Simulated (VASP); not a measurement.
# Gap, carriers and strain in CSO, part 9 of 11

Wanted: where the band edges of CSO lie, how heavy the carriers are and how strain moves the gap. The start is a computed cell from the Materials Project.

VASP 6.6.1, plane waves and PAW; the level of theory is named at each step.

So far. Step 16 (Bands of the strained cell, strain along x 0.5 %): The run ends at a pressure of -0.11 GPa, with forces up to 0.0014 eV/Å. Step 18 (Bands of the strained cell): The path shows an indirect gap of 4.90 eV (valence top at M, conduction bottom between Γ and Y). The least direct gap is 4.98 eV.

## 20. Bands of the strained cell

Level of this step: PBEsol; plane waves and PAW (C, S, O) (VASP).

INCAR reads:

```
SYSTEM = CSO
PREC = Accurate
ENCUT = 520
EDIFF = 1E-06
NELM = 100
ISMEAR = 0
SIGMA = 0.02
LREAL = .FALSE.
ALGO = Normal
GGA = PS
NBANDS = 21
LORBIT = 11
LWAVE = .FALSE.
LCHARG = .FALSE.
KPAR = 4
ISIF = 2
```

POSCAR reads:

```
CSO
1.0
    2.6007160000     -3.6460003050      0.0000000000
    2.6007160000      3.6460003050      0.0000000000
   -0.9309900000      0.0000000000      4.1416230000
C S O
1 1 1
Direct
    0.5803366531      0.5803366531      0.2484112823
    0.3135849170      0.3135849170      0.9962117265
    0.7818894299      0.7818894299      0.4386559912
```

KPOINTS reads:

```
Automatic mesh
0
Gamma
8 8 8
0 0 0
```

KPOINTS_OPT reads:

```
Line mode
16
Line-mode
Reciprocal
  0.00000000   0.00000000   0.00000000 GAMMA
  0.37720157   0.37720157  -0.54553492 Y

  0.37720157   0.37720157  -0.54553492 Y
  0.43514667   0.43514667  -0.47678416 F

  0.43514667   0.43514667  -0.47678416 F
  0.31925647   0.31925647   0.38571433 H

  0.31925647   0.31925647   0.38571433 H
  0.00000000   0.00000000   0.50000000 Z

  0.00000000   0.00000000   0.50000000 Z
  0.50000000  -0.50000000   0.50000000 I

  0.50000000  -0.50000000   0.50000000 I
  0.56485333  -0.43514667   0.47678416 F1

  0.68074353  -0.31925647  -0.38571433 H1
  0.62279843  -0.37720157  -0.45446508 Y1

  0.62279843  -0.37720157  -0.45446508 Y1
  0.50000000  -0.50000000   0.00000000 X

  0.50000000  -0.50000000   0.00000000 X
  0.00000000   0.00000000   0.00000000 GAMMA

  0.00000000   0.00000000   0.00000000 GAMMA
  0.50000000   0.00000000  -0.50000000 N

  0.50000000   0.00000000   0.00000000 M
  0.00000000   0.00000000   0.00000000 GAMMA
```

PAW data sets: C, S and O (PBE family, release 64).

Started as:

```console
$ mpirun -np 4 vasp_std
```

The log of the run:

```text
[... set-up lines as in an earlier step ...]
 entering main loop
       N       E                     dE             d eps       ncg     rms          rms(c)
DAV:   1     0.718361943169E+02    0.71836E+02   -0.66217E+03  6300   0.631E+02
DAV:   2    -0.161900115313E+02   -0.88026E+02   -0.82894E+02  8191   0.155E+02
DAV:   3    -0.217318416438E+02   -0.55418E+01   -0.54837E+01  7781   0.384E+01
DAV:   4    -0.217831998223E+02   -0.51358E-01   -0.51337E-01  7895   0.438E+00
[...]
DAV:  12    -0.205708627401E+02   -0.62506E-04   -0.35399E-05  7253   0.342E-02    0.117E-02
DAV:  13    -0.205708714741E+02   -0.87340E-05   -0.73028E-06  8072   0.141E-02    0.716E-03
DAV:  14    -0.205708720251E+02   -0.55099E-06   -0.33603E-07  6310   0.397E-03
   1 F= -.20570872E+02 E0= -.20570872E+02  d E =-.411904E-16
 Start KPOINTS_OPT (optional k-point list driver)
k-point batch [1-150\176]
       N       E                     dE             ncg
DAV:   1    -0.978752257050E+04   -0.75017E+05     6300
DAV:   2    -0.221944845062E+05   -0.12407E+05     8219
DAV:   3    -0.229898783890E+05   -0.79539E+03     7807
DAV:   4    -0.229969903379E+05   -0.71119E+01     7804
DAV:   5    -0.229970843974E+05   -0.94060E-01     7947
DAV:   6    -0.229970862476E+05   -0.18502E-02     8022
DAV:   7    -0.229970862915E+05   -0.43904E-04     7957
DAV:   8    -0.229970862925E+05   -0.96252E-06     4959
k-point batch [151-176\176]
       N       E                     dE             ncg
DAV:   1     0.539597525358E+05   -0.87583E+04     1092
DAV:   2     0.516766789415E+05   -0.22831E+04     1433
DAV:   3     0.515211933437E+05   -0.15549E+03     1355
DAV:   4     0.515197115132E+05   -0.14818E+01     1306
DAV:   5     0.515196924377E+05   -0.19076E-01     1380
DAV:   6     0.515196920777E+05   -0.35999E-03     1402
DAV:   7     0.515196920695E+05   -0.82204E-05     1404
DAV:   8     0.515196920693E+05   -0.17710E-06      895
```

It took 39 s on 4 MPI ranks of Intel Xeon 6975P-C (Granite Rapids), shared host; peak memory 1.8 GiB; 2 min of CPU time.

OUTCAR, selected parts (step 20):

```text
  Total        0.0282282     -0.1113079     -0.0575007      0.0000000      0.0000000     -0.0202514
  in kB        0.5758165     -2.2705263     -1.1729345      0.0000000      0.0000000     -0.4131009
  external PRESSURE =      -0.9558815 kB  Pullay stress =       0.0000000 kB

 POSITION                                       TOTAL-FORCE (eV/Angst)
 -----------------------------------------------------------------------------------
      2.78731      0.00000      1.02883        -0.001444      0.000000     -0.000307
      0.70363      0.00000      4.12593         0.001161      0.000000     -0.000680
      3.65856      0.00000      1.81675         0.000283      0.000000      0.000987
 -----------------------------------------------------------------------------------
    total drift:                               -0.000543     -0.000000     -0.000563

  FREE ENERGIE OF THE ION-ELECTRON SYSTEM (eV)
  ---------------------------------------------------
  free  energy   TOTEN  =       -20.5708720251 eV

  energy  without entropy=      -20.5708720251  energy(sigma->0) =      -20.57087203

[... 2 parts as in an earlier step ...]

[... 1 further part left out ...]
[key lines of the parts left out:]
E-fermi :  -2.7283
```

Electronic bands along the path, in eV, zero at the valence-band top; v1 is the highest filled band, c1 the lowest empty one:

```
          point     v4     v3     v2     v1    c1    c2    c3    c4
              Γ  -4.12  -3.93  -0.16  -0.05  4.97  5.02  5.61  8.52
0.47 of the way  -4.24  -4.01  -0.16  -0.10  5.03  5.15  6.96  8.39
              Y  -4.40  -4.17  -0.31  -0.28  5.33  5.48  7.41  9.16
0.47 of the way  -4.40  -4.28  -0.37  -0.36  5.45  5.61  7.59  9.15
              F  -4.41  -4.36  -0.43  -0.42  5.57  5.72  7.78  9.15
0.53 of the way  -4.35  -4.12  -0.27  -0.12  5.07  5.43  7.64  9.06
              H  -4.38  -4.03  -0.19  -0.11  5.13  5.25  7.21  9.20
0.53 of the way  -4.26  -4.23  -0.21  -0.05  5.15  5.43  7.69  8.56
              Z  -4.23  -4.17  -0.48  -0.01  5.24  5.67  7.94  8.53
0.47 of the way  -4.29  -4.28  -0.48  -0.20  5.41  5.75  8.12  8.63
              I  -4.42  -4.34  -0.50  -0.44  5.62  5.79  7.85  9.11
0.47 of the way  -4.42  -4.35  -0.48  -0.44  5.61  5.77  7.83  9.12
             F1  -4.41  -4.36  -0.43  -0.42  5.57  5.72  7.78  9.15
     jump to H1  -4.38  -4.03  -0.19  -0.11  5.13  5.25  7.21  9.20
0.47 of the way  -4.39  -4.07  -0.24  -0.18  5.20  5.34  7.26  9.17
             Y1  -4.40  -4.17  -0.31  -0.28  5.33  5.48  7.41  9.16
0.47 of the way  -4.32  -4.02  -0.26  -0.24  5.19  5.25  7.31  9.45
              X  -4.16  -3.96  -0.20  -0.17  4.95  5.23  7.10  9.15
0.53 of the way  -4.13  -3.94  -0.17  -0.14  4.97  5.03  6.58  8.44
              Γ  -4.12  -3.93  -0.16  -0.05  4.97  5.02  5.61  8.52
0.47 of the way  -4.22  -3.95  -0.18  -0.09  4.99  5.07  6.75  8.36
              N  -4.27  -4.04  -0.15  -0.05  5.03  5.29  7.18  8.62
      jump to M  -4.28  -4.15  -0.38   0.00  5.14  5.49  7.95  8.64
0.47 of the way  -4.21  -4.11  -0.25  -0.06  5.05  5.25  6.63  8.58
              Γ  -4.12  -3.93  -0.16  -0.05  4.97  5.02  5.61  8.52
```

Of the projections kept (C, S, O), the largest for each band there; the rest of the weight can lie on other orbitals:

```csv
point,v4,v3,v2,v1,c1,c2,c3,c4
Γ,O 0.64,S 0.47,S 0.72,S 0.70,C 0.42,C 0.47,S 0.66,C 0.47
Y,O 0.61,S 0.49,S 0.66,S 0.64,C 0.51,C 0.54,S 0.48,S 0.41
F,O 0.61,O 0.39,S 0.65,S 0.66,C 0.48,C 0.49,S 0.48,C 0.58
H,O 0.61,S 0.47,S 0.66,S 0.63,C 0.55,C 0.58,S 0.49,S 0.55
Z,O 0.45,O 0.63,S 0.67,S 0.70,C 0.47,C 0.47,S 0.61,C 0.46
I,O 0.61,O 0.45,S 0.66,S 0.66,C 0.48,C 0.47,S 0.48,C 0.66
```

The path shows an indirect gap of 4.91 eV (valence top at M, conduction bottom between Γ and Y). The least direct gap is 4.98 eV.

## 21. Strained cell, atoms relaxed

Edit INCAR of step 20 so:

```diff
@@ -10,3 +10,3 @@
 GGA = PS
-NBANDS = 21
+NBANDS = 14
 LORBIT = 11
@@ -15,2 +15,5 @@
 KPAR = 4
+IBRION = 2
+NSW = 30
 ISIF = 2
+EDIFFG = -0.003
```

POSCAR reads:

```
CSO
1.0
    2.6007160000     -3.6278610000      0.0000000000
    2.6007160000      3.6278610000      0.0000000000
   -0.9309900000      0.0000000000      4.1209148850
C S O
1 1 1
Direct
    0.5803402995      0.5803402995      0.2484106748
    0.3135718326      0.3135718326      0.9962053842
    0.7818988679      0.7818988679      0.4386629410
```

KPOINTS is that of step 20.

Started as:

```console
$ mpirun -np 4 vasp_std
```

The log of the run:

```text
[... set-up lines as in an earlier step ...]
 entering main loop
       N       E                     dE             d eps       ncg     rms          rms(c)
DAV:   1     0.864326592188E+02    0.86433E+02   -0.70681E+03  4200   0.949E+02
DAV:   2    -0.142614799037E+02   -0.10069E+03   -0.94648E+02  5924   0.205E+02
DAV:   3    -0.217164285862E+02   -0.74549E+01   -0.74106E+01  5034   0.617E+01
DAV:   4    -0.217990540148E+02   -0.82625E-01   -0.82593E-01  5214   0.780E+00
[...]
DAV:  12    -0.205705746002E+02   -0.61546E-04   -0.41070E-05  4788   0.527E-02    0.979E-03
DAV:  13    -0.205705848156E+02   -0.10215E-04   -0.89859E-06  5250   0.211E-02    0.399E-03
DAV:  14    -0.205705851577E+02   -0.34212E-06   -0.23498E-07  3930   0.505E-03
   1 F= -.20570585E+02 E0= -.20570585E+02  d E =-.205706E+02
[...]
2 F= -.20561030E+02 E0= -.20561030E+02  d E =0.955509E-02
[...]
3 F= -.20571068E+02 E0= -.20571068E+02  d E =-.482691E-03
[...]
4 F= -.20569022E+02 E0= -.20569022E+02  d E =0.204548E-02
[...]
5 F= -.20571238E+02 E0= -.20571238E+02  d E =-.170437E-03
[...]
reached required accuracy - stopping structural energy minimisation
```

Elapsed: 46 s, on 4 MPI ranks; peak memory 1.2 GiB.

Parts of OUTCAR (step 21):

```text
  Total        0.0361692     -0.1115340     -0.0488131      0.0000000      0.0000000     -0.0137424
  in kB        0.7452159     -2.2980033     -1.0057270      0.0000000      0.0000000     -0.2831423
  external PRESSURE =      -0.8528382 kB  Pullay stress =       0.0000000 kB

 POSITION                                       TOTAL-FORCE (eV/Angst)
 -----------------------------------------------------------------------------------
      2.78751      0.00000      1.02386         0.000043      0.000000      0.001386
      0.70126      0.00000      4.10316         0.000337      0.000000     -0.001871
      3.66073      0.00000      1.80963        -0.000379      0.000000      0.000485
 -----------------------------------------------------------------------------------
    total drift:                               -0.000230      0.000000     -0.000431

  FREE ENERGIE OF THE ION-ELECTRON SYSTEM (eV)
  ---------------------------------------------------
  free  energy   TOTEN  =       -20.5712382864 eV

  energy  without entropy=      -20.5712382864  energy(sigma->0) =      -20.57123829

[... 2 parts as in an earlier step ...]

[... 2 further parts left out ...]
[key lines of the parts left out:]
E-fermi :  -2.6505
```

The relaxation ends 0.2 meV an atom lower, with a largest force of 0.0019 eV/Å.

## 22. Bands of the strained cell

Edit INCAR of step 21 so:

```diff
@@ -10,3 +10,3 @@
 GGA = PS
-NBANDS = 14
+NBANDS = 21
 LORBIT = 11
@@ -15,5 +15,2 @@
 KPAR = 4
-IBRION = 2
-NSW = 30
 ISIF = 2
-EDIFFG = -0.003
```

POSCAR reads:

```
CSO
1.0
    2.6007160000     -3.6278610000      0.0000000000
    2.6007160000      3.6278610000      0.0000000000
   -0.9309900000      0.0000000000      4.1209148850
C S O
1 1 1
Direct
    0.5803827962      0.5803827962      0.2484551024
    0.3130361041      0.3130361041      0.9956914203
    0.7823920997      0.7823920997      0.4391324773
```

KPOINTS is that of step 21.

KPOINTS_OPT reads:

```
Line mode
16
Line-mode
Reciprocal
  0.00000000   0.00000000   0.00000000 GAMMA
  0.37847676   0.37847676  -0.54599140 Y

  0.37847676   0.37847676  -0.54599140 Y
  0.43700569   0.43700569  -0.47744964 F

  0.43700569   0.43700569  -0.47744964 F
  0.31994784   0.31994784   0.38546683 H

  0.31994784   0.31994784   0.38546683 H
  0.00000000   0.00000000   0.50000000 Z

  0.00000000   0.00000000   0.50000000 Z
  0.50000000  -0.50000000   0.50000000 I

  0.50000000  -0.50000000   0.50000000 I
  0.56299431  -0.43700569   0.47744964 F1

  0.68005216  -0.31994784  -0.38546683 H1
  0.62152324  -0.37847676  -0.45400860 Y1

  0.62152324  -0.37847676  -0.45400860 Y1
  0.50000000  -0.50000000   0.00000000 X

  0.50000000  -0.50000000   0.00000000 X
  0.00000000   0.00000000   0.00000000 GAMMA

  0.00000000   0.00000000   0.00000000 GAMMA
  0.50000000   0.00000000  -0.50000000 N

  0.50000000   0.00000000   0.00000000 M
  0.00000000   0.00000000   0.00000000 GAMMA
```

Started as:

```console
$ mpirun -np 4 vasp_std
```

The log of the run:

```text
[... set-up lines as in an earlier step ...]
 entering main loop
       N       E                     dE             d eps       ncg     rms          rms(c)
DAV:   1     0.725677480928E+02    0.72568E+02   -0.66467E+03  6300   0.633E+02
DAV:   2    -0.161382963626E+02   -0.88706E+02   -0.83469E+02  8205   0.155E+02
DAV:   3    -0.217305590994E+02   -0.55923E+01   -0.55344E+01  7789   0.387E+01
DAV:   4    -0.217819090173E+02   -0.51350E-01   -0.51331E-01  7984   0.438E+00
[...]
DAV:  12    -0.205712290885E+02   -0.61177E-04   -0.34742E-05  7266   0.339E-02    0.117E-02
DAV:  13    -0.205712376659E+02   -0.85774E-05   -0.71768E-06  8058   0.140E-02    0.724E-03
DAV:  14    -0.205712382171E+02   -0.55119E-06   -0.34168E-07  6309   0.399E-03
   1 F= -.20571238E+02 E0= -.20571238E+02  d E =-.615880E-25
 Start KPOINTS_OPT (optional k-point list driver)
k-point batch [1-150\176]
       N       E                     dE             ncg
DAV:   1    -0.986018112738E+04   -0.76185E+05     6300
DAV:   2    -0.221170754729E+05   -0.12257E+05     8381
DAV:   3    -0.228866867483E+05   -0.76961E+03     7777
DAV:   4    -0.228935568407E+05   -0.68701E+01     7839
DAV:   5    -0.228936483459E+05   -0.91505E-01     7927
DAV:   6    -0.228936501391E+05   -0.17932E-02     8142
DAV:   7    -0.228936501814E+05   -0.42300E-04     7819
DAV:   8    -0.228936501823E+05   -0.92328E-06     5123
k-point batch [151-176\176]
       N       E                     dE             ncg
DAV:   1     0.536182351007E+05   -0.85620E+04     1092
DAV:   2     0.513848872154E+05   -0.22333E+04     1414
DAV:   3     0.512391767048E+05   -0.14571E+03     1332
DAV:   4     0.512378029607E+05   -0.13737E+01     1309
DAV:   5     0.512377850628E+05   -0.17898E-01     1402
DAV:   6     0.512377847228E+05   -0.34001E-03     1382
DAV:   7     0.512377847150E+05   -0.78278E-05     1412
DAV:   8     0.512377847148E+05   -0.16976E-06      871
```

The job ended after 38 s (4 MPI ranks; peak memory 1.8 GiB; 2 min of CPU time).

Parts of OUTCAR (step 22):

```text
  Total        0.0354638     -0.1099651     -0.0491562      0.0000000      0.0000000     -0.0157769
  in kB        0.7306825     -2.2656786     -1.0127961      0.0000000      0.0000000     -0.3250609
  external PRESSURE =      -0.8492641 kB  Pullay stress =       0.0000000 kB

 POSITION                                       TOTAL-FORCE (eV/Angst)
 -----------------------------------------------------------------------------------
      2.78751      0.00000      1.02386        -0.000736      0.000000      0.000658
      0.70126      0.00000      4.10316         0.001379      0.000000     -0.000912
      3.66073      0.00000      1.80963        -0.000643      0.000000      0.000254
 -----------------------------------------------------------------------------------
    total drift:                               -0.000496      0.000000     -0.000701

  FREE ENERGIE OF THE ION-ELECTRON SYSTEM (eV)
  ---------------------------------------------------
  free  energy   TOTEN  =       -20.5712382171 eV

  energy  without entropy=      -20.5712382171  energy(sigma->0) =      -20.57123822

[... 2 parts as in an earlier step ...]

[... 1 further part left out ...]
[key lines of the parts left out:]
E-fermi :  -2.6434
```

The run ends at a pressure of -0.08 GPa, with forces up to 0.0017 eV/Å.

## 23. Strained cell, atoms relaxed

Edit INCAR of step 22 so:

```diff
@@ -10,3 +10,3 @@
 GGA = PS
-NBANDS = 21
+NBANDS = 14
 LORBIT = 11
@@ -15,2 +15,5 @@
 KPAR = 4
+IBRION = 2
+NSW = 30
 ISIF = 2
+EDIFFG = -0.003
```

POSCAR reads:

```
CSO
1.0
    2.6007160000     -3.6278610000      0.0000000000
    2.6007160000      3.6278610000      0.0000000000
   -0.9309900000      0.0000000000      4.1623311150
C S O
1 1 1
Direct
    0.5803402995      0.5803402995      0.2484106748
    0.3135718326      0.3135718326      0.9962053842
    0.7818988679      0.7818988679      0.4386629410
```

KPOINTS is that of step 22.

Started as:

```console
$ mpirun -np 4 vasp_std
```

The log of the run:

```text
[... set-up lines as in an earlier step ...]
 entering main loop
       N       E                     dE             d eps       ncg     rms          rms(c)
DAV:   1     0.863699486930E+02    0.86370E+02   -0.70397E+03  4200   0.948E+02
DAV:   2    -0.140787466817E+02   -0.10045E+03   -0.94254E+02  5966   0.204E+02
DAV:   3    -0.216767416093E+02   -0.75980E+01   -0.75486E+01  5082   0.620E+01
DAV:   4    -0.217632470635E+02   -0.86505E-01   -0.86473E-01  5136   0.796E+00
[...]
DAV:  12    -0.205704423242E+02   -0.59800E-04   -0.39938E-05  4806   0.521E-02    0.106E-02
DAV:  13    -0.205704538882E+02   -0.11564E-04   -0.10264E-05  5196   0.225E-02    0.413E-03
DAV:  14    -0.205704541905E+02   -0.30234E-06   -0.22983E-07  3996   0.490E-03
   1 F= -.20570454E+02 E0= -.20570454E+02  d E =-.205705E+02
[...]
2 F= -.20560177E+02 E0= -.20560177E+02  d E =0.102768E-01
[...]
3 F= -.20570965E+02 E0= -.20570965E+02  d E =-.510964E-03
[...]
4 F= -.20568714E+02 E0= -.20568714E+02  d E =0.225089E-02
[...]
5 F= -.20571147E+02 E0= -.20571147E+02  d E =-.182337E-03
[...]
reached required accuracy - stopping structural energy minimisation
```

Run time: 48 s. Hardware: 4 MPI ranks; peak memory 1.3 GiB; 2.5 min of CPU time.

OUTCAR, selected parts (step 23):

```text
  Total        0.0176035     -0.1140975     -0.0671162      0.0000000      0.0000000     -0.0249752
  in kB        0.3590876     -2.3274296     -1.3690757      0.0000000      0.0000000     -0.5094587
  external PRESSURE =      -1.1124725 kB  Pullay stress =       0.0000000 kB

 POSITION                                       TOTAL-FORCE (eV/Angst)
 -----------------------------------------------------------------------------------
      2.78711      0.00000      1.03379        -0.000919      0.000000     -0.000142
      0.70600      0.00000      4.14871         0.000600      0.000000     -0.000964
      3.65639      0.00000      1.82386         0.000319      0.000000      0.001106
 -----------------------------------------------------------------------------------
    total drift:                               -0.000323      0.000000     -0.000227

  FREE ENERGIE OF THE ION-ELECTRON SYSTEM (eV)
  ---------------------------------------------------
  free  energy   TOTEN  =       -20.5711474907 eV

  energy  without entropy=      -20.5711474907  energy(sigma->0) =      -20.57114749

[... 2 parts as in an earlier step ...]

[... 2 further parts left out ...]
[key lines of the parts left out:]
E-fermi :  -2.7190
```

The relaxation ends 0.2 meV an atom lower, with a largest force of 0.0012 eV/Å.

(Continued in part 10 of 11.)

[Lines on the potential files, build, host, timing and source positions are cut from VASP's logs without a mark.]

[Logs are printed without paths, hosts, clocks, repeated set-up lines and the standing remarks that a program may print on its own settings, such as how far it seeks lower states.]

[Hosts, paths, dates, database ids (printed as entryN), source tags and the programs' standing remarks are cut or masked in the printed files.]

[In band tables of VASP the shares of atoms and orbitals are scaled to a sum of 1 inside the atoms' spheres.]
